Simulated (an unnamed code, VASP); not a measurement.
# Cross-check of GaN between VASP and the unnamed code, part 2 of 2

Wanted: the spread between two codes on one cell, functional and k mesh. The cell is taken from a series of runs on this material, whose earlier steps may have relaxed, scaled, displaced or heated it; both programs get it as it stands.

VASP 6.6.1 and the unnamed code.

So far: Set-up; VASP: zone-centre phonons, PBE.

## Step 3: unnamed code: zone-centre phonons, PBE

Level of this step: the unnamed code beside VASP: Kohn-Sham DFT, plane waves, PBE (unnamed code).

The unnamed code runs on its PAW soft_1 files.

The same cell, functional and mesh now go to the unnamed code, which takes its cutoff from its data sets.

File input.yaml:

```yaml
crystal:
  lattice:
    - [-0.0212464197, 2.2759118314, 2.2759118314]
    - [2.2759118314, -0.0212464197, 2.2759118314]
    - [2.2759118314, 2.2759118314, -0.0212464197]
  atoms:
    - { symbol: "N", position: [0.2506168005, 0.2506168005, 0.2506168005] }
    - { symbol: Ga, position: [-0.0006168005, -0.0006168005, -0.0006168005] }
kpoints:
  mp_grid: { grid: [16, 16, 16] }
hamiltonian:
  xc: pbe
  pseudopotentials: { kind: paw, paw: { folder: soft_1 } }
scf:
  occupations: { method: fixed }
output:
  eigenvalues: true
phonons:
  method: dfpt
  dielectric: true
  rigid_motions: translations
```

Command:

```
$ dft run input.yaml --threads 4 --pin off --max-ram 10240MiB --backend cpu --events-out ev --progress --plain --runs-dir out
```

Numbers of over 12 decimals in the logs are rounded to 6 here.

Log:

```text
Engine: dft, aarch64-unknown-linux-gnu
Pseudopotentials: kind: paw
Pseudopotential: N, paw, valence charge 5, recommended cutoff 420 eV (normal), soft_1/N.paw
Pseudopotential: Ga, paw, valence charge 13, recommended cutoff 420 eV (normal), soft_1/Ga.paw
Functional definition: PBE
  parameter kappa = 0.804
  parameter beta = 0.066725
  exchange = pbe_x(kappa = kappa, mu = beta*pi^2/3)
  correlation = pbe_c(beta = beta)
Crystal: 2 atoms, lattice volume = 23.908 Å³
Basis set: ecut = 420 eV, 459 PW (Γ), exchange–correlation on 48×48×48 points (8 copies of the dense FFT grid, shifted against one another)
Bands: 13, of which v1, the nominal top of the filled ones, is band 9 counted from 1 (8 counted from 0)
Symmetry: 6 space group operations
k-points: 1098 of 4096 (irreducible under 2 space group operations, time reversal used)
Non-local potential: N, projectors of the file, l = 0: 2, l = 1: 2, l = 2: 1
Non-local potential: Ga, projectors of the file, l = 0: 2, l = 1: 2, l = 2: 3, l = 3: 1
PAW form: soft (Blöchl's): semilocal exchange-correlation on the pseudo side does not see the compensation charge
PAW one-centre angular grid: N, 110 points (default); XC on 64 Gauss nodes
PAW one-centre angular grid: Ga, 590 points (default); XC on 64 Gauss nodes
Initial density: superposition of atomic densities (chi_scale 0.1, normalization cell, long waves kept (reshape's long-wave potential 0.00 eV rms))
Initial wavefunctions: pseudopotential atomic-orbital guess
Functional: x = pbe(κ = 0.804, μ = 0.219515), c = pbe(β = 0.066725)
SCF iter   1: F=—  HF=-4168.528621 eV  |F-HF|=—  |Δ(HF+E_count)|=         —  Δρ=1.06e-1  dr2=2.34e0  ethr=3.10e-3  ⟨swp⟩=4.0  Hψ=63003  notcnv=0  defer=1973
preconditioner: auto → none  [insulator: Δε(μ)=2.201 eV  Ē_g=18.782 eV  n_scr=8 (ndim 8)  ℏωp=32.2 eV  f_vac=0.000  ε∞_Penn≈3.9]
SCF iter   2: F=—  HF=-4168.041135 eV  |F-HF|=—  |Δ(HF+E_count)|=   4.87e-1  Δρ=6.03e-2  dr2=5.50e-1  ethr=3.10e-3  ⟨swp⟩=2.1  Hψ=35106  notcnv=0  defer=391
SCF iter   3: F=—  HF=-4167.914152 eV  |F-HF|=—  |Δ(HF+E_count)|=   1.27e-1  Δρ=1.99e-2  dr2=4.87e-2  ethr=3.06e-3  ⟨swp⟩=2.0  Hψ=19981  notcnv=0  defer=2193
SCF iter   4: F=—  HF=-4167.909896 eV  |F-HF|=—  |Δ(HF+E_count)|=   4.26e-3  Δρ=7.91e-3  dr2=6.68e-3  ethr=2.71e-4  ⟨swp⟩=2.1  Hψ=28300  notcnv=0  defer=2193
SCF iter   5: F=—  HF=-4167.907148 eV  |F-HF|=—  |Δ(HF+E_count)|=   2.75e-3  Δρ=8.66e-4  dr2=8.30e-5  ethr=3.71e-5  ⟨swp⟩=2.0  Hψ=25958  notcnv=0  defer=2193
SCF iter   6: F=—  HF=-4167.907182 eV  |F-HF|=—  |Δ(HF+E_count)|=   3.40e-5  Δρ=2.46e-4  dr2=7.85e-6  ethr=4.61e-7  ⟨swp⟩=2.0  Hψ=26211  notcnv=0  defer=2195
SCF iter   7: F=—  HF=-4167.907180 eV  |F-HF|=—  |Δ(HF+E_count)|=   1.61e-6  Δρ=2.60e-5  dr2=8.21e-8  ethr=4.36e-8  ⟨swp⟩=2.2  Hψ=22740  notcnv=0
SCF iter   8: F=—  HF=-4167.907180 eV  |F-HF|=—  |Δ(HF+E_count)|=   2.12e-7  Δρ=1.31e-6  dr2=3.11e-10  ethr=4.56e-10  ⟨swp⟩=2.1  Hψ=24149  notcnv=0
SCF iter   9: F=-4167.907180 eV  HF=-4167.907180 eV  |F-HF|=8.19e-12  |Δ(HF+E_count)|=  7.73e-11  Δρ=2.88e-7  dr2=1.57e-11  ethr=1.00e-12  ⟨swp⟩=6.2  Hψ=69941  notcnv=0
SCF 1 converged in 9 iterations: F = -4167.907180 eV  dr2 = 1.57e-11
  greatest PAW one-centre occupation: 0.995 electrons in one spin orbital (limit 2), on the Ga atom at site 1 (counted from 0), in its partial waves of l = 2
NSCF: frozen V_eff on 5 k-points
DFPT response loops at Γ: preconditioner auto → none (the input reference at scf.mixing.eps_inf says where Resta's filter doesn't serve); β = 0.50; Broyden in place of MSR1
── the response to a field inside a basis, on 16×16×16 k-points: an SCF that follows is theirs, and a resumed run solves both again ──
Bands: 10, of which v1, the nominal top of the filled ones, is band 9 counted from 1 (8 counted from 0)
k-points: 408 of 4096 (time reversal used)
Initial density: handed on by an earlier stage of this run
Initial wavefunctions: pseudopotential atomic-orbital guess (no wavefunctions were taken with the density)
Eigensolver: Dense (408 Hₖ)
SCF iter   1: F=—  HF=-4167.908103 eV  |F-HF|=—  |Δ(HF+E_count)|=         —  Δρ=4.06e-4  dr2=1.12e-5  ethr=1.00e-1
preconditioner: auto → none  [insulator: Δε(μ)=1.578 eV  Ē_g=14.976 eV  n_scr=8 (ndim 8)  ℏωp=32.2 eV  f_vac=0.002  ε∞_Penn≈5.6]
SCF iter   2: F=—  HF=-4167.908105 eV  |F-HF|=—  |Δ(HF+E_count)|=   1.90e-6  Δρ=2.70e-4  dr2=6.37e-6  ethr=6.22e-8
SCF iter   3: F=—  HF=-4167.908108 eV  |F-HF|=—  |Δ(HF+E_count)|=   3.00e-6  Δρ=9.29e-5  dr2=2.11e-6  ethr=3.54e-8
SCF iter   4: F=-4167.908107 eV  HF=-4167.908107 eV  |F-HF|=4.25e-8  |Δ(HF+E_count)|=   1.33e-6  Δρ=1.94e-5  dr2=6.79e-8  ethr=1.17e-8
SCF 1 converged in 4 iterations: F = -4167.908107 eV  dr2 = 6.79e-8
DFPT response loops at Γ: mixed as the last ones told, above
SCF converged after 9 iterations
Free energy (F): -4167.907180 eV
Harris-Foulkes:  -4167.907180 eV  (|F-HF|=8.19e-12)
Internal energy: -4167.907180 eV  (E = F + TS)
E sigma→0 (E₀):  -4167.907180 eV
Fermi energy:    9.045377 eV
--- Per-component energies (eV) ---
  E_band       = -16.223123
  E_kinetic    = 239.070928
  E_local      = -1448.483168  (includes V_loc(G=0)·N_el)
  E_nonlocal   = -54.884349
  E_hartree    = 906.965579
  E_xc         = -121.742965
  E_vxc        = -130.165529  (∫ρ·V_xc dr)
  E_paw        = -2124.302840  (= ΣΔE_a)
  E_vpaw       = -435.692895  (= ΣTr[D̂ρ^β])
  E_aug_tail   = 0.000778  (compensation charges beyond the density's cutoff)
  E_ewald      = -1564.531144
  E_smearing   = -0.000000  (= −TS)
  E_closure    = 0.000000  (closes the sum)
  Σ components = -4167.907180   (vs F -4167.907180, Δ=0.00e0)
--- Band table (eV; the first three rows and the last of 1098) ---
  k-point 0: bands = [... 5 lower, -4.1856, 8.9652, 8.9652, 9.0454, 10.4270, 18.9373, 18.9373, 19.2430]
  k-point 1: bands = [... 5 lower, -4.1860, 8.4270, 8.9251, 8.9971, 10.8851, 18.7460, 19.0053, 19.2827]
  k-point 2: bands = [... 5 lower, -4.1865, 7.4305, 8.8150, 8.8848, 11.6187, 18.2836, 19.1755, 19.4187]
  k-point 1097: bands = [... 5 lower, -2.8644, 2.2881, 8.0177, 8.0177, 13.2121, 17.5508, 18.9916, 18.9916]
--- Phonons (Γ-DFPT): 2 representative perturbations + reference, on 1098 of 4096 k-points (Σ response iterations 6) ---
  k mesh reduced under 2 symmetry operations, with k and −k counted as one. Each operation leaves every solved perturbation unchanged. A smaller set is not considered because the run solves the response to a homogeneous field
  ASR residual: 1.586e-4 → 0.000e0 eV/Å²; symmetrization residual: 1.602e-6 eV/Å²
  ASR residual per site (eV/Å²): 1.59e-4 1.36e-4
  Γ frequencies (cm⁻¹): 0.00 0.00 0.00 500.13 500.13 511.08
  ε∞ (high-frequency dielectric tensor):
        6.269795    -0.039088    -0.039088
       -0.039088     6.269795    -0.039088
       -0.039088    -0.039088     6.269795
  ε⁰ (static dielectric tensor: ions relaxed, cell fixed):
       11.318761    -0.149591    -0.149591
       -0.149591    11.318761    -0.149591
       -0.149591    -0.149591    11.318761
  ε⁰ − ε∞ (ionic part):
        5.048967    -0.110503    -0.110503
       -0.110503     5.048967    -0.110503
       -0.110503    -0.110503     5.048967
  softest optical mode at Γ: 500.13 cm⁻¹; the repairs (sum rule, projections) moved no ω² at Γ by more than (1.82 cm⁻¹)²
  Born effective charges Z* (e; rows j = field, columns β = displacement):
    site 0:
        -2.69401    0.01035    0.01035
         0.01035   -2.69401    0.01035
         0.01035    0.01035   -2.69401
    site 1:
         2.69401   -0.01035   -0.01035
        -0.01035    2.69401   -0.01035
        -0.01035   -0.01035    2.69401
  Z* charge neutrality: 2.140e-4 e pre-enforcement
  solved inside a basis spanned on kpoints, on 16×16×16 k-points, its susceptibility summed on 20×20×20: ε∞ is read to err by 2.0e-2, Z* by 1.4e-2 e (field_mesh: kpoints solves on kpoints); Z* is corrected for what the basis lacks
  optical modes at Γ without the LO–TO term, one row a degenerate level:
      ω (cm⁻¹)  modes    IR ((D/Å)²/amu)
        500.13      2            28.9321
        511.08      1            14.1358
  optical modes at Γ + LO–TO along q̂ = [1.0000, 0.0000, 0.0000]:
      ω (cm⁻¹)  modes    IR ((D/Å)²/amu)
        500.13      1            14.4660
        507.38      1            14.2523
        676.88      1            14.3495
  optical modes at Γ + LO–TO along q̂ = [0.0000, 1.0000, 0.0000]:
      ω (cm⁻¹)  modes    IR ((D/Å)²/amu)
        500.13      1            14.4660
        507.38      1            14.2523
        676.88      1            14.3495
  optical modes at Γ + LO–TO along q̂ = [0.0000, 0.0000, 1.0000]:
      ω (cm⁻¹)  modes    IR ((D/Å)²/amu)
        500.13      1            14.4660
        507.38      1            14.2523
        676.88      1            14.3495
```

It took 52 s on 4 threads of Arm Neoverse V2, shared host; peak memory 1.5 GiB.

Reading the cycles: dr2 is the Hartree energy of the density residual (eV), the measure of convergence; HF is the Harris–Foulkes estimate of the energy, which meets the free energy F at convergence.

## Step 4: Differences

Known differences besides the potentials themselves: fixed occupations in the unnamed code, narrow Gaussian smearing in VASP; VASP's response is taken on the typed mesh, the unnamed code refines its own for the field response alone; the cutoff is 420 eV in the unnamed code and 600 eV in VASP; VASP's log repeats an internal error in its field response. Total energies have different zeros and are not compared.

Compared:

```tsv
quantity	unnamed code	VASP	difference
ε∞ xx	6.27	6.24	+0.54 %
ε∞ yy	6.27	6.24	+0.54 %
ε∞ zz	6.27	6.24	+0.54 %
Born charge of N1 (mean of the diagonal) (e)	-2.69	-2.69	0.00
Born charge of Ga2 (mean of the diagonal) (e)	2.69	2.69	0.00
optical mode 1 to 2 (cm⁻¹)	500.1	497.3	+0.58 %
optical mode 3 (cm⁻¹)	511.1	508.2	+0.57 %
```

Modes are paired by rising frequency, not by their patterns, so a pair may set unlike modes beside each other; they are those without the splitting of longitudinal modes.

## Step 5: Outcome

| Property | Result |
| --- | --- |
| r.m.s. difference of the optical zone-centre modes, each program's sorted by frequency (zone-centre phonons, PBE) | 2.9 cm⁻¹ |
| difference in optical mode 1 to 2 (zone-centre phonons, PBE) | +0.6 % |

The r.m.s. difference of the optical zone-centre modes, each program's sorted by frequency is 2.9 cm⁻¹ (zone-centre phonons, PBE). Among the rows given in per cent, the largest difference of the zone-centre phonons, PBE pair is in optical mode 1 to 2, +0.6 %. How closely two codes agree says nothing of how well the functional describes the real material.

[Lines on the potential files, build, host, timing and source positions are cut from VASP's logs without a mark.]

[Logs are printed without paths, hosts, clocks, repeated set-up lines and the standing remarks that a program may print on its own settings, such as how far it seeks lower states.]

[Hosts, paths, dates, database ids (printed as entryN), source tags and the programs' standing remarks are cut or masked in the printed files.]

[VASP runs that did not converge can be left out without a line of their own.]
